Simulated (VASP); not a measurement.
# IrPt3 (Pm-3m) in VASP: a series of runs

Aim: see how the results for IrPt3 move with the level of theory and the settings. Levels: PBEsol, LDA. Tasks: single point.

Everything below comes from runs of VASP 6.6.1. Logs are shortened: lines on timing, memory, paths and dates and some standing lists are left out, and cuts for length are marked.

**1. Starting point**

Symmetry: Pm-3m, No. 221, cubic system. The conventional cell has a = 3.951 Å, b = 3.951 Å, c = 3.951 Å, α = 90.00°, β = 90.00°, γ = 90.00°. Around Pt (site symmetry 4/mmm) lie 8 Pt at 2.79 Å and 4 Ir at 2.79 Å. Ir (site symmetry m-3m) has 12 Pt at 2.79 Å as nearest neighbours.

The cell comes from a database or a generator and needn't be the stable form of this composition.

**2. Single point, PBEsol**

INCAR reads:

```
PREC     = Accurate       # precision mode
ENCUT    = 520            # plane-wave cutoff, eV
EDIFF    = 1E-6           # SCF threshold, eV
ISMEAR   = -1             # smearing method
SIGMA    = 0.05           # smearing width, eV
LREAL    = F              # projectors in reciprocal space
LASPH    = T              # aspherical terms in the spheres
NELM     = 100            # most SCF steps
ALGO     = Fast           # electronic algorithm
ISIF     = 2              # what is computed and relaxed
LWAVE    = F              # write WAVECAR
LCHARG   = F              # write CHGCAR
GGA      = PS             # functional
NBANDS   = 28             # bands
```

KPOINTS reads:

```
Automatic mesh
0
Gamma
  7 7 7
```

POSCAR reads:

```
IrPt3
1.0
    3.9512530000      0.0000000000      0.0000000000
    0.0000000000      3.9512530000      0.0000000000
    0.0000000000      0.0000000000      3.9512530000
Pt Ir
3 1
Direct
    0.5000000000      0.5000000000      0.0000000000
    0.5000000000      0.0000000000      0.5000000000
    0.0000000000      0.5000000000      0.5000000000
    0.0000000000      0.0000000000      0.0000000000
```

Potentials or basis: VASP PAW PBE potentials, release 64 (Pt, Ir).

The run is started by

```sh
$ cat potpaw_PBE.64/Pt/POTCAR potpaw_PBE.64/Ir/POTCAR > POTCAR
$ mpirun -np 1 vasp_std > vasp.out
```

OUTCAR:

```text
PREC = Accurate
   ENCUT = 520
   EDIFF = 1E-6
   ISMEAR = -1
   LREAL = F
   LASPH = T
   NELM = 100
   ISIF = 2
   GGA = PS

 ion  position               nearest neighbor table
   1  0.500  0.500  0.000-   2 2.79   3 2.79   4 2.79   2 2.79   3 2.79   2 2.79   4 2.79   2 2.79
                             3 2.79   4 2.79   3 2.79   4 2.79
   2  0.500  0.000  0.500-   1 2.79   3 2.79   4 2.79   1 2.79   4 2.79   1 2.79   3 2.79   1 2.79
                             3 2.79   4 2.79   4 2.79   3 2.79
   3  0.000  0.500  0.500-   1 2.79   2 2.79   4 2.79   1 2.79   4 2.79   2 2.79   4 2.79   4 2.79
                             1 2.79   2 2.79   1 2.79   2 2.79
   4  0.000  0.000  0.000-   1 2.79   2 2.79   3 2.79   2 2.79   3 2.79   1 2.79   3 2.79   3 2.79
                             1 2.79   2 2.79   2 2.79   1 2.79

  LATTYP: Found a simple cubic cell.
 ALAT       =     3.9512530000

  Lattice vectors:

 A1 = (   3.9512530000,   0.0000000000,   0.0000000000)
 A2 = (   0.0000000000,   3.9512530000,   0.0000000000)
 A3 = (   0.0000000000,   0.0000000000,   3.9512530000)

Analysis of symmetry for initial positions (statically):
=====================================================================
 Subroutine PRICEL returns:
 Original cell was already a primitive cell.

 Routine SETGRP: Setting up the symmetry group for a
 simple cubic supercell.

 Subroutine GETGRP returns: Found 48 space group operations
 (whereof 48 operations were pure point group operations)
 out of a pool of 48 trial point group operations.

The static configuration has the point symmetry O_h .

Analysis of symmetry for dynamics (positions and initial velocities):
=====================================================================
 Subroutine PRICEL returns:
 Original cell was already a primitive cell.

 Routine SETGRP: Setting up the symmetry group for a
 simple cubic supercell.

 Subroutine GETGRP returns: Found 48 space group operations
 (whereof 48 operations were pure point group operations)
 out of a pool of 48 trial point group operations.

The dynamic configuration has the point symmetry O_h .

 Subroutine INISYM returns: Found 48 space group operations
 (whereof 48 operations are pure point group operations),
 and found     1 'primitive' translations

----------------------------------------------------------------------------------------

                                     Primitive cell

  volume of cell :      61.6885

  direct lattice vectors                    reciprocal lattice vectors
     3.951253000  0.000000000  0.000000000     0.253084275  0.000000000  0.000000000
     0.000000000  3.951253000  0.000000000     0.000000000  0.253084275  0.000000000
     0.000000000  0.000000000  3.951253000     0.000000000  0.000000000  0.253084275

  length of vectors
     3.951253000  3.951253000  3.951253000     0.253084275  0.253084275  0.253084275

  position of ions in fractional coordinates (direct lattice)
     0.500000000  0.500000000  0.000000000
     0.500000000  0.000000000  0.500000000
     0.000000000  0.500000000  0.500000000
     0.000000000  0.000000000  0.000000000

  ion indices of the primitive-cell ions
   primitive index   ion index
                 1           1
                 2           2
                 3           3
                 4           4

----------------------------------------------------------------------------------------

 KPOINTS: Automatic mesh

Automatic generation of k-mesh.
 Grid dimensions read from file:
 generate k-points for:    7    7    7

 Generating k-lattice:

  Cartesian coordinates                     Fractional coordinates (reciprocal lattice)
     0.036154896  0.000000000  0.000000000     0.142857143  0.000000000  0.000000000
     0.000000000  0.036154896  0.000000000     0.000000000  0.142857143  0.000000000
     0.000000000  0.000000000  0.036154896     0.000000000  0.000000000  0.142857143

  Length of vectors
     0.036154896  0.036154896  0.036154896

  Shift w.r.t. Gamma in fractional coordinates (k-lattice)
     0.000000000  0.000000000  0.000000000

 Subroutine IBZKPT returns following result:
 ===========================================

 Found     20 irreducible k-points:

 Following reciprocal coordinates:
            Coordinates               Weight
  0.000000  0.000000  0.000000      1.000000
  0.142857  0.000000  0.000000      6.000000
  0.285714  0.000000  0.000000      6.000000
  0.428571  0.000000  0.000000      6.000000
  0.142857  0.142857  0.000000     12.000000
  0.285714  0.142857  0.000000     24.000000
[... 12 lines left out ...]
  0.428571  0.428571  0.285714     24.000000
  0.428571  0.428571  0.428571      8.000000
   k-points           NKPTS =     20   k-points in BZ     NKDIM =     20   number of bands    NBANDS=     28
   number of dos      NEDOS =    301   number of ions     NIONS =      4
   total plane-waves  NPLWV =  27000
   dimension x,y,z NGX =    30 NGY =   30 NGZ =   30
   dimension x,y,z NGXF=    60 NGYF=   60 NGZF=   60
   ions per type =               3   1
   NGX,Y,Z   is equivalent  to a cutoff of  12.62, 12.62, 12.62 a.u.
   NGXF,Y,Z  is equivalent  to a cutoff of  25.24, 25.24, 25.24 a.u.
 SYSTEM =  unknown system
   PREC   = accura    normal or accurate (medium, high low for compatibility)
   ISTART =      0    job   : 0-new  1-cont  2-samecut
   ICHARG =      2    charge: 1-file 2-atom 10-const
   ISPIN  =      1    spin polarized calculation?
   LNONCOLLINEAR =      F non collinear calculations
   LSORBIT =      F    spin-orbit coupling
   LASPH  =      T    aspherical Exc in radial PAW
   ENCUT  =  520.0 eV  38.22 Ry    6.18 a.u.   7.35  7.35  7.35*2*pi/ulx,y,z
   NELM   =    100;   NELMIN=  2; NELMDL= -5     # of ELM steps
   EDIFF  = 0.1E-05   stopping-criterion for ELM
   LREAL  =      F    real-space projection
   EDIFFG = 0.1E-04   stopping-criterion for IOM
   NSW    =      0    number of steps for IOM
   IBRION =     -1    ionic relax: 0-MD 1-quasi-New 2-CG
   NFREE  =      0    steps in history (QN), initial steepest desc. (CG)
   ISIF   =      2    stress and relaxation
   ISYM   =      2    0-nonsym 1-usesym 2-fastsym
   POTIM  = 0.5000    time-step for ionic-motion
   TEBEG  =    0.0;   TEEND  =   0.0 temperature during run
   PSTRESS=    0.0 pullay stress
   NELECT =      39.0000    total number of electrons
   NUPDOWN=      -1.0000    fix difference up-down
   EMIN   =  10.00;   EMAX   =-10.00  energy-range for DOS
   EFERMI =   0.00;   METHOD = LEGACY
   ISMEAR =    -1;   SIGMA  =   0.05  broadening in eV -4-tet -1-fermi 0-gaus
   EFERMI_NEDOS =   21; number of points for ismear=-14 and -15
   IALGO  =     68    algorithm
   IMIX   =      4    mixing-type and parameters
     AMIX     =   0.40;   BMIX     =  1.00
     AMIX_MAG =   1.60;   BMIX_MAG =  1.00
  volume/ion in A,a.u.               =      15.42       104.07
  Fermi-wavevector in a.u.,A,eV,Ry     =   1.405060  2.655178 26.860534  1.974194
  Thomas-Fermi vector in A             =   2.527559
   LORBIT       =      0    0 simple, 1 ext, 2 COOP (PROOUT), +10 PAW based schemes
   GGA     = PS    functional components
   LHFCALC =     F    Hartree Fock is set to
   AEXX    =    0.0000 exact exchange contribution
   IVDW    =     0    specifies the selected vdW correction
   LEPSILON=     F    determine dielectric tensor
   LRPA    =     F    only Hartree local field effects (RPA)
 non-spin polarized calculation
 RMM-DIIS sequential band-by-band and
  energy-cutoff  :      520.00
  volume of cell :       61.69
 maximum number of plane-waves:      1677
 NGX is ok and might be reduce to    30
   NGX = 15   NGY = 15   NGZ = 15

 number of electron      39.0000009 magnetization

 Free energy of the ion-electron system (eV)
  ---------------------------------------------------
  ext. energy  EPLUGINS =         0.00000000
  ---------------------------------------------------
  free energy    TOTEN  =       -30.33537050 eV

  energy without entropy =      -30.26769888  energy(sigma->0) =      -30.30153469

 E-fermi :  10.2332     XC(G=0): -13.5226

 val. band max:       10.2326268648   @ k =   0.4286   0.4286   0.4286
 cond. band min:      10.2356561602   @ k =   0.4286   0.4286   0.2857
 fundamental gap:      0.0030292954
 Fermi energy:        10.2332321159

 k-point     1 :       0.0000    0.0000    0.0000
  band No.  band energies     occupation
      1       0.0985      2.00000
      2       3.2281      2.00000
      3       3.3354      2.00000
      4       3.3354      2.00000
      5       3.7589      2.00000
      6       3.7589      2.00000
[... 20 lines left out ...]
     27      19.2003      0.00000
     28      21.3667      0.00000

 k-point     2 :       0.1429    0.0000    0.0000
  band No.  band energies     occupation
      1       0.3682      2.00000
      2       3.3678      2.00000
      3       3.4839      2.00000
      4       3.5392      2.00000
      5       3.8698      2.00000
      6       3.9277      2.00000
[... 20 lines left out ...]
     27      20.6174      0.00000
     28      21.2310      0.00000

 k-point     3 :       0.2857    0.0000    0.0000
  band No.  band energies     occupation
      1       1.1414      2.00000
      2       3.5475      2.00000
      3       3.9703      2.00000
      4       4.0874      2.00000
      5       4.1906      2.00000
      6       4.4296      2.00000
[... 20 lines left out ...]
     27      20.5065      0.00000
     28      20.5066      0.00000

 k-point     4 :       0.4286    0.0000    0.0000
  band No.  band energies     occupation
      1       2.2642      2.00000
      2       3.2812      2.00000
      3       4.5041      2.00000
      4       4.6751      2.00000
      5       4.6943      2.00000
      6       5.2465      2.00000
[... 20 lines left out ...]
     27      19.2253      0.00000
     28      19.2253      0.00000

 k-point     5 :       0.1429    0.1429    0.0000
  band No.  band energies     occupation
      1       0.6286      2.00000
      2       3.5367      2.00000
      3       3.6319      2.00000
      4       3.6660      2.00000
      5       4.0246      2.00000
      6       4.0401      2.00000
[... 20 lines left out ...]
     27      19.8977      0.00000
     28      20.9002      0.00000

 k-point     6 :       0.2857    0.1429    0.0000
  band No.  band energies     occupation
      1       1.3749      2.00000
      2       3.7604      2.00000
      3       4.0413      2.00000
      4       4.1684      2.00000
      5       4.3325      2.00000
      6       4.5158      2.00000
[... 339 lines left out ...]
      5       5.4765      2.00000
      6       5.6387      2.00000
[... 20 lines left out ...]
     27      17.1673      0.00000
     28      22.1543      0.00000

 k-point    18 :       0.4286    0.2857    0.2857
  band No.  band energies     occupation
      1       2.9926      2.00000
      2       3.5604      2.00000
      3       3.9788      2.00000
      4       4.0341      2.00000
      5       5.6666      2.00000
      6       5.7975      2.00000
[... 20 lines left out ...]
     27      18.7756      0.00000
     28      20.4936      0.00000

 k-point    19 :       0.4286    0.4286    0.2857
  band No.  band energies     occupation
      1       3.1460      2.00000
      2       3.4919      2.00000
      3       3.4933      2.00000
      4       3.6416      2.00000
      5       6.0213      2.00000
      6       6.1091      2.00000
[... 20 lines left out ...]
     27      17.2316      0.00000
     28      18.7627      0.00000

 k-point    20 :       0.4286    0.4286    0.4286
  band No.  band energies     occupation
      1       3.0180      2.00000
      2       3.1808      2.00000
      3       3.1894      2.00000
      4       3.1894      2.00000
      5       6.2853      2.00000
      6       6.2853      2.00000
[... 20 lines left out ...]
     27      16.2123      0.00000
     28      17.1896      0.00000

------------------------ aborting loop because EDIFF is reached ----------------------------------------

  FORCE on cell =-STRESS in cart. coord.  units (eV):
  Direction    XX          YY          ZZ          XY          YZ          ZX
  --------------------------------------------------------------------------------------
  -------------------------------------------------------------------------------------
  Total       -4.5501013     -4.5501013     -4.5501013      0.0000000     -0.0000000      0.0000000
  in kB     -118.1754140   -118.1754140   -118.1754140      0.0000000     -0.0000000      0.0000000
  external PRESSURE =    -118.1754140 kB  Pullay stress =       0.0000000 kB

 VOLUME and BASIS-vectors are now :
 -----------------------------------------------------------------------------
  energy-cutoff  :      520.00
  volume of cell :       61.69
      direct lattice vectors                 reciprocal lattice vectors
     3.951253000  0.000000000  0.000000000     0.253084275  0.000000000  0.000000000
     0.000000000  3.951253000  0.000000000     0.000000000  0.253084275  0.000000000
     0.000000000  0.000000000  3.951253000     0.000000000  0.000000000  0.253084275

 POSITION                                       TOTAL-FORCE (eV/Angst)
 -----------------------------------------------------------------------------------
      1.97563      1.97563      0.00000         0.000000      0.000000      0.000000
      1.97563      0.00000      1.97563         0.000000      0.000000      0.000000
      0.00000      1.97563      1.97563         0.000000      0.000000      0.000000
      0.00000      0.00000      0.00000         0.000000      0.000000      0.000000
 -----------------------------------------------------------------------------------
    total drift:                                0.000000      0.000000     -0.000000

  FREE ENERGIE OF THE ION-ELECTRON SYSTEM (eV)
  ---------------------------------------------------
  free  energy   TOTEN  =       -30.3353704961 eV

  energy  without entropy=      -30.2676988781  energy(sigma->0) =      -30.30153469
```

Run time: 26 s. Hardware: 1 thread of AMD EPYC 7R13, shared host; peak memory 0.18 GiB.

What came out:

* Free energy: -30.3354 eV
* Pressure: -11.8 GPa
* Band gap on the k mesh: none (metal or under the smearing width)

Levels at points of the mesh, in eV from the Fermi level:
| k point | band 16 | band 17 | band 18 | band 19 | band 20 | band 21 | band 22 | band 23 |
| --- | --- | --- | --- | --- | --- | --- | --- | --- |
| (0.00, 0.00, 0.00) | 0.31 | 0.39 | 0.39 | 1.00 | 1.00 | 1.00 | 1.70 | 1.70 |

Caveat: the PAW data sets were made with another functional, which shifts forces and pressure a little. The run has no spin-orbit coupling, so splittings on Ir, Pt are missing.

[end of part 1 of 2]
